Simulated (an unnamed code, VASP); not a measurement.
**FeI2 in two plane-wave programs**

One calculation is typed for both programs; each brings its own data sets. How far apart do they land? The cell is taken from a series of runs on this material, whose earlier steps may have relaxed, scaled, displaced or heated it; both programs get it as it stands.

Calculated with the unnamed code; plane waves, with VASP 6.6.1 beside it; HSE06.

## 1. The structure

Symmetry: P-3m1, No. 164, trigonal system. Conventional cell: a = 4.040 Å, b = 4.040 Å, c = 6.750 Å, α = 90.00°, β = 90.00°, γ = 120.00°. Fe has 6 I at 2.88 Å nearest. Nearest to I lie 3 Fe at 2.88 Å. Farther neighbours and most contacts between anions are not listed.

## 2. The unnamed code: single point, HSE06

The unnamed code runs on its default PAW (the set named soft_2) files.

With cell and atoms fixed, the geometry can't cause a difference; cores, projectors, grids and the points listed under the comparison can.

Input file input.yaml:

```yaml
crystal:
  lattice:
    - [-4.04, 0.0, 0.0]
    - [0.0, 6.997485262, 0.0]
    - [2.02, -3.498742631, -6.75]
  atoms:
    - { symbol: Fe, position: [0.0, 0.0, 0.0], spin: 4.0 }
    - { symbol: Fe, position: [0.5, 0.5, 0.0], spin: 4.0 }
    - { symbol: I, position: [0.875, 0.208333334, 0.75] }
    - { symbol: I, position: [0.375, 0.708333333, 0.75] }
    - { symbol: I, position: [0.125, 0.791666666, 0.25] }
    - { symbol: I, position: [0.625, 0.291666667, 0.25] }
magnetization:
  spin_polarized: true
kpoints:
  mp_grid: { grid: [5, 3, 5] }
hamiltonian:
  xc: hse06
scf:
  occupations: { method: fermi_dirac, width: 0.05 }
output:
  eigenvalues: true
```

The run is started by

```sh
> dft run input.yaml --threads 4 --pin off --max-ram 8192MiB --backend cpu --events-out ev --progress --plain --runs-dir out
```

Numbers of over 12 decimals in the logs are rounded to 6 here.

The program printed:

```text
Engine: dft, aarch64-unknown-linux-gnu
Pseudopotentials: kind: paw
Pseudopotential: Fe, paw, valence charge 16, recommended cutoff 420 eV (normal), Fe.paw
Pseudopotential: I, paw, valence charge 17, recommended cutoff 420 eV (normal), I.paw
Functional definition: HSE06
  parameter a = 0.25
  parameter omega = 0.11/bohr
  exchange = pbe_x - a*pbe_x_sr(omega) + a*exact_x_sr(omega)
  correlation = pbe_c
Crystal: 6 atoms, lattice volume = 190.821 Å³
Basis set: ecut = 420 eV, 3759 PW (Γ)
Bands: 65, of which v1, the nominal top of the filled ones, is band 50 counted from 1 (49 counted from 0)
Symmetry: 8 space group operations
Space group: P-3m1 (ITA 164), of the structure as read, at distance tolerance 5.8e-5 Å
Magnetic group: BNS 164.85 (UNI 1315), of the structure as read, at distance tolerance 5.8e-5 Å
k-points: 24 of 75
Non-local potential: Fe, projectors of the file, l = 0: 3, l = 1: 2, l = 2: 3, l = 3: 1
Non-local potential: I, projectors of the file, l = 0: 2, l = 1: 2, l = 2: 2, l = 3: 2
PAW form: soft (Blöchl's): semilocal exchange-correlation on the pseudo side does not see the compensation charge
PAW frozen core: Fe, regenerated for the run's functional, and the local potential with it (the file was generated under x = pbe(κ = 0.804, μ = 0.219515), c = pbe(β = 0.066725))
PAW frozen core: I, regenerated for the run's functional, and the local potential with it (the file was generated under x = pbe(κ = 0.804, μ = 0.219515), c = pbe(β = 0.066725))
PAW one-centre angular grid: Fe, 590 points (default); XC on 64 Gauss nodes
PAW one-centre angular grid: I, 590 points (default); XC on 96 Gauss nodes
Initial density: superposition of atomic densities (chi_scale 0.1, normalization cell, long waves kept (reshape's long-wave potential 0.11 eV rms))
Starting moments: Σ|m| = 8 μB on 2 of 6 sites
Initial wavefunctions: pseudopotential atomic-orbital guess
Functional: x = pbe(κ = 0.804, μ = 0.219515), c = pbe(β = 0.066725), warm-up for x = pbe(κ = 0.804, μ = 0.219515) + 0.25 (exact − pbe) at short range (hse, ω = 0.207870 Å⁻¹), c = pbe(β = 0.066725); HSE06 as pw.x's `hse` composes it (authors' and Libxc's form: `xc: wpbeh`)
SCF iter   1: F=—  HF=-39027.554119 eV  |F-HF|=—  |Δ(HF+E_count)|=         —  Δρ=2.73e-1 (↑3.35e-2 ↓2.73e-1)  dr2=2.36e2  dr2_m=2.92e1  M=1.314 μB ∫|m|=1.480 μB  β_m=0.30  ethr=1.00e-1  ⟨swp⟩=8.3  Hψ=8867  notcnv=0
preconditioner: auto → Kerker (q_TF=auto, 2.450 Å⁻¹)  [metal: Δε(μ)=0.012 eV  Ē_g=9.562 eV  σ=0.050 eV  W_gap=0.06  n_scr=46 (ndim 8)  ℏωp=17.8 eV  f_vac=0.064  D(μ)=5.73/eV (n_scr^D=38)]
spin=Collinear: Kerker preconditioning applied to the charge; magnetization (m = ρ↑ − ρ↓) channel mixes plain (no charge-response kernel on spin).
SCF iter   2: F=—  HF=-39019.205778 eV  |F-HF|=—  |Δ(HF+E_count)|=    8.35e0  Δρ=9.83e-2 (↑6.60e-2 ↓9.83e-2)  dr2=3.20e1  dr2_m=1.07e0  M=8.000 μB ∫|m|=8.011 μB  β_m=1.00  ethr=1.00e-1  ⟨swp⟩=4.0  Hψ=7349  notcnv=0  defer=1
SCF iter   3: F=—  HF=-39013.357281 eV  |F-HF|=—  |Δ(HF+E_count)|=    5.85e0  Δρ=3.92e-2 (↑2.74e-2 ↓3.92e-2)  dr2=5.47e0  dr2_m=6.98e-2  M=8.000 μB ∫|m|=8.041 μB  β_m=1.00  ethr=3.20e-2  ⟨swp⟩=3.4  Hψ=6799  notcnv=0
SCF iter   4: F=—  HF=-39013.108978 eV  |F-HF|=—  |Δ(HF+E_count)|=   2.48e-1  Δρ=3.92e-2 (↑9.17e-3 ↓3.92e-2)  dr2=6.33e0  dr2_m=4.98e-1  M=7.211 μB ∫|m|=7.237 μB  β_m=0.30  ethr=5.47e-3  ⟨swp⟩=4.2  Hψ=8468  notcnv=0  defer=7
iter 5 solved again at ethr=1.74e-4 eV; its pass at ethr=5.47e-3 eV (dr2=1.74e-1 eV) is discarded
SCF iter   5: F=—  HF=-39012.850809 eV  |F-HF|=—  |Δ(HF+E_count)|=   2.58e-1  Δρ=8.95e-3 (↑8.95e-3 ↓7.34e-3)  dr2=1.62e-1  dr2_m=9.33e-2  M=8.000 μB ∫|m|=8.026 μB  β_m=1.00  ethr=1.74e-4  ⟨swp⟩=5.6  Hψ=14366  notcnv=0  defer=17
SCF iter   6: F=—  HF=-39012.903297 eV  |F-HF|=—  |Δ(HF+E_count)|=   5.25e-2  Δρ=9.78e-3 (↑5.58e-3 ↓9.78e-3)  dr2=5.02e-1  dr2_m=9.35e-3  M=8.000 μB ∫|m|=8.042 μB  β_m=1.00  ethr=1.62e-4  ⟨swp⟩=4.6  Hψ=8442  notcnv=0  defer=6
SCF iter   7: F=—  HF=-39012.882498 eV  |F-HF|=—  |Δ(HF+E_count)|=   2.08e-2  Δρ=4.21e-3 (↑1.50e-3 ↓4.21e-3)  dr2=3.16e-2  dr2_m=8.81e-3  M=8.000 μB ∫|m|=8.034 μB  β_m=0.30  ethr=1.62e-4  ⟨swp⟩=4.5  Hψ=8574  notcnv=0  defer=3
SCF iter   8: F=—  HF=-39012.939913 eV  |F-HF|=—  |Δ(HF+E_count)|=   5.74e-2  Δρ=3.72e-3 (↑1.59e-3 ↓3.72e-3)  dr2=4.28e-2  dr2_m=4.87e-3  M=8.000 μB ∫|m|=8.034 μB  β_m=0.30  ethr=3.16e-5  ⟨swp⟩=3.0  Hψ=5814  notcnv=0  defer=2
SCF iter   9: F=—  HF=-39012.979099 eV  |F-HF|=—  |Δ(HF+E_count)|=   3.92e-2  Δρ=3.84e-3 (↑2.10e-3 ↓3.84e-3)  dr2=7.11e-2  dr2_m=4.67e-3  M=8.000 μB ∫|m|=8.034 μB  β_m=0.30  ethr=3.16e-5  ⟨swp⟩=3.1  Hψ=6720  notcnv=0  defer=4
[...]
SCF 6 stopped early in 12 iterations: F = -39031.813576 eV  dr2 = 9.80e-6
hybrid outer 5: dexx = +1.233e-1 eV, tail = 4.17e-3 eV, Δε = 2.41e-1 eV (about 1.66e-1 eV left of the loop's levels)
Exchange kernel: α = 0.2500, screened, ω = 0.2079 Å⁻¹, Wigner–Seitz truncation, v(0) = 1046.1467 eV·Å³, q-mesh 5×3×5, nearest image of the exchange supercell L = 20.20 Å, pair-density grid 27×45×48, without the augmentation charges, whose exchange is taken in its separable form by FFT convolution over the k-point mesh (the finest that the files' search goes to), smooth part of the exact exchange by density-matrix convolution
Frozen-core exchange: fock
[...]
preconditioner: auto → none  [insulator: Δε(μ)=2.262 eV  Ē_g=11.094 eV  σ=0.050 eV  W_gap=1.00  n_scr=46 (ndim 8)  ℏωp=17.8 eV  f_vac=0.085  D(μ)=0.00/eV (n_scr^D=0)]
[...]
SCF iter   3: F=—  HF=-39031.813639 eV  |F-HF|=—  |Δ(HF+E_count)|=   2.10e-6  Δρ=1.84e-4 (↑1.22e-5 ↓1.84e-4)  dr2=1.73e-5  dr2_m=1.65e-5  M=8.000 μB ∫|m|=8.068 μB  β_m=0.57  ethr=3.40e-8  ⟨swp⟩=2.5  Hψ=5568  notcnv=0  defer=2
iter 4 solved again at ethr=5.90e-10 eV; its pass at ethr=1.24e-8 eV (dr2=5.90e-7 eV) is discarded
SCF iter   4: F=—  HF=-39031.813653 eV  |F-HF|=—  |Δ(HF+E_count)|=   1.34e-5  Δρ=2.66e-5 (↑7.34e-6 ↓2.66e-5)  dr2=4.63e-6  dr2_m=1.72e-7  M=8.000 μB ∫|m|=8.068 μB  β_m=0.78  ethr=5.90e-10  ⟨swp⟩=3.6  Hψ=12482  notcnv=0  defer=12
SCF iter   5: F=—  HF=-39031.813661 eV  |F-HF|=—  |Δ(HF+E_count)|=   8.48e-6  Δρ=3.61e-5 (↑8.34e-6 ↓3.61e-5)  dr2=5.36e-6  dr2_m=5.71e-7  M=8.000 μB ∫|m|=8.068 μB  β_m=0.86  ethr=5.90e-10  ⟨swp⟩=4.6  Hψ=8747  notcnv=0  defer=2
SCF iter   6: F=—  HF=-39031.813675 eV  |F-HF|=—  |Δ(HF+E_count)|=   1.36e-5  Δρ=3.84e-5 (↑2.26e-5 ↓3.84e-5)  dr2=1.14e-5  dr2_m=4.83e-7  M=8.000 μB ∫|m|=8.068 μB  β_m=0.67  ethr=5.90e-10  ⟨swp⟩=5.0  Hψ=11028  notcnv=0  defer=2
SCF iter   7: F=—  HF=-39031.813678 eV  |F-HF|=—  |Δ(HF+E_count)|=   3.15e-6  Δρ=1.89e-5 (↑1.38e-5 ↓1.89e-5)  dr2=9.84e-7  dr2_m=2.62e-7  M=8.000 μB ∫|m|=8.068 μB  β_m=0.65  ethr=5.90e-10  ⟨swp⟩=5.0  Hψ=9856  notcnv=0  defer=2
SCF iter   8: F=—  HF=-39031.813681 eV  |F-HF|=—  |Δ(HF+E_count)|=   3.00e-6  Δρ=9.22e-6 (↑8.68e-6 ↓9.22e-6)  dr2=2.80e-7  dr2_m=8.10e-8  M=8.000 μB ∫|m|=8.068 μB  β_m=0.71  ethr=5.90e-10  ⟨swp⟩=4.8  Hψ=8109  notcnv=0  defer=2
SCF iter   9: F=-39031.813682 eV  HF=-39031.813682 eV  |F-HF|=2.80e-9  |Δ(HF+E_count)|=   1.15e-6  Δρ=2.05e-6 (↑1.42e-6 ↓2.05e-6)  dr2=1.04e-8  dr2_m=4.18e-9  M=8.000 μB ∫|m|=8.068 μB  ethr=1.84e-10  ⟨swp⟩=5.1  Hψ=8740  notcnv=0  defer=2
SCF 7 converged in 9 iterations: F = -39031.813682 eV  dr2 = 1.04e-8
hybrid outer 6: dexx = +3.451e-4 eV, tail = 2.94e-6 eV, Δε = 1.60e-2 eV (about 3.58e-3 eV left of the loop's levels)
Exchange kernel: α = 0.2500, screened, ω = 0.2079 Å⁻¹, Wigner–Seitz truncation, v(0) = 1046.1467 eV·Å³, q-mesh 5×3×5, nearest image of the exchange supercell L = 20.20 Å, pair-density grid 27×45×48, without the augmentation charges, whose exchange is taken in its separable form by FFT convolution over the k-point mesh (the finest that the files' search goes to), smooth part of the exact exchange by density-matrix convolution
Frozen-core exchange: fock
SCF iter   1: F=—  HF=-39031.813692 eV  |F-HF|=—  |Δ(HF+E_count)|=         —  Δρ=5.82e-6 (↑1.85e-6 ↓5.82e-6)  dr2=2.15e-8  dr2_m=2.36e-8  M=8.000 μB ∫|m|=8.068 μB  β_m=0.30  ethr=4.26e-9  ⟨swp⟩=5.5  Hψ=7299  notcnv=0
preconditioner: auto → none  [insulator: Δε(μ)=2.263 eV  Ē_g=11.094 eV  σ=0.050 eV  W_gap=1.00  n_scr=46 (ndim 8)  ℏωp=17.8 eV  f_vac=0.085  D(μ)=0.00/eV (n_scr^D=0)]
SCF iter   2: F=-39031.813692 eV  HF=-39031.813692 eV  |F-HF|=5.24e-9  |Δ(HF+E_count)|=   3.99e-7  Δρ=4.83e-6 (↑1.42e-6 ↓4.83e-6)  dr2=1.56e-8  dr2_m=1.62e-8  M=8.000 μB ∫|m|=8.068 μB  ethr=1.09e-11  ⟨swp⟩=4.1  Hψ=6805  notcnv=0  defer=2
SCF 8 converged in 2 iterations: F = -39031.813692 eV  dr2 = 1.56e-8
hybrid outer 7: dexx = +3.082e-8 eV, tail = 3.12e-7 eV, Δε = 3.03e-4 eV (about 6.50e-4 eV left of the loop's levels)
this state was not tested for a lower state beside it, because the functional holds exact exchange (a hybrid, or Hartree-Fock), whose exchange loop this test does not read (fock_operator); the stability check (scf.self_checks: high) cannot read this state: a pseudopotential is PAW: the check reads norm-conserving sets alone
hybrid SCF converged: 7 outer / 60 inner (+29 warm-up), last move |dexx| = 3.08e-8 eV, tail = 3.12e-7 eV
Magnetization: 8.0000 μB (54.0000 up, 46.0000 down)
Absolute magnetization: 8.0680 μB (∫|ρ↑−ρ↓|, with the PAW one-centre terms)
Spin contamination: 0.0236 ħ² per cell (⟨S²⟩ above its minimum at these occupations)
Per-site moments (μB) at R_I (Å): [(3.673071, 1.187555), (3.673071, 1.187555), (0.092040, 1.187555), (0.092040, 1.187555), (0.092040, 1.187555), (0.092040, 1.187555)]
Free energy (F): -39031.813692 eV
Frozen-core exchange: fock
Harris-Foulkes:  -39031.813692 eV  (|F-HF|=5.24e-9)
Internal energy: -39031.813692 eV  (E = F + TS)
E sigma→0 (E₀):  -39031.813692 eV
Fermi energy:    7.533113 eV
--- Per-component energies (eV) ---
  E_band       = -2491.182361
  E_kinetic    = 1430.103451
  E_local      = -14676.622614  (includes V_loc(G=0)·N_el)
  E_nonlocal   = 105.676932
  E_hartree    = 6997.992900
  E_xc         = -593.673412
  E_vxc        = -642.309565  (∫ρ·V_xc dr)
  E_exx        = -352.910227  (= α·E_x^exact, valence–valence)
  E_paw        = -21824.541037  (= ΣΔE_a)
  E_vpaw       = -1998.194668  (= ΣTr[D̂ρ^β])
  E_aug_tail   = 0.001712  (compensation charges beyond the density's cutoff)
  E_ewald      = -10116.003873
  E_core_change = -1.837524  (= ΣΔE_core)
  E_smearing   = -0.000000  (= −TS)
  E_closure    = -0.000000  (closes the sum)
  Σ components = -39031.813692   (vs F -39031.813692, Δ=0.00e0)
--- Band table (eV; the first three rows and the last of 48) ---
  k-point 0 ↑: bands = [... 46 lower, 4.6375, 5.6783, 5.7249, 5.8403, 5.9027, 5.9430, 6.1932, 6.2458, ... 11 higher]
  k-point 1 ↑: bands = [... 46 lower, 4.5323, 5.2919, 5.6739, 5.8348, 5.8703, 5.8704, 6.2674, 6.3207, ... 11 higher]
  k-point 2 ↑: bands = [... 46 lower, 4.2439, 4.3968, 5.4871, 5.7584, 5.7927, 6.0734, 6.3542, 6.4093, ... 11 higher]
  k-point 23 ↓: bands = [... 46 lower, 9.3370, 9.4362, 9.7243, 9.7425, 9.9869, 10.0251, 10.6066, 10.6514, ... 11 higher]
```

Run time: 8.4 min. Hardware: 4 threads of Arm Neoverse V2, shared host; peak memory 6.3 GiB.

(Part 1 of 2 ends here.)

[Lines on the potential files, build, host, timing and source positions are cut from VASP's logs without a mark.]

[Logs are printed without paths, hosts, clocks, repeated set-up lines and the standing remarks that a program may print on its own settings, such as how far it seeks lower states.]

[Hosts, paths, dates, database ids (printed as entryN), source tags and the programs' standing remarks are cut or masked in the printed files.]

[VASP runs that did not converge can be left out without a line of their own.]
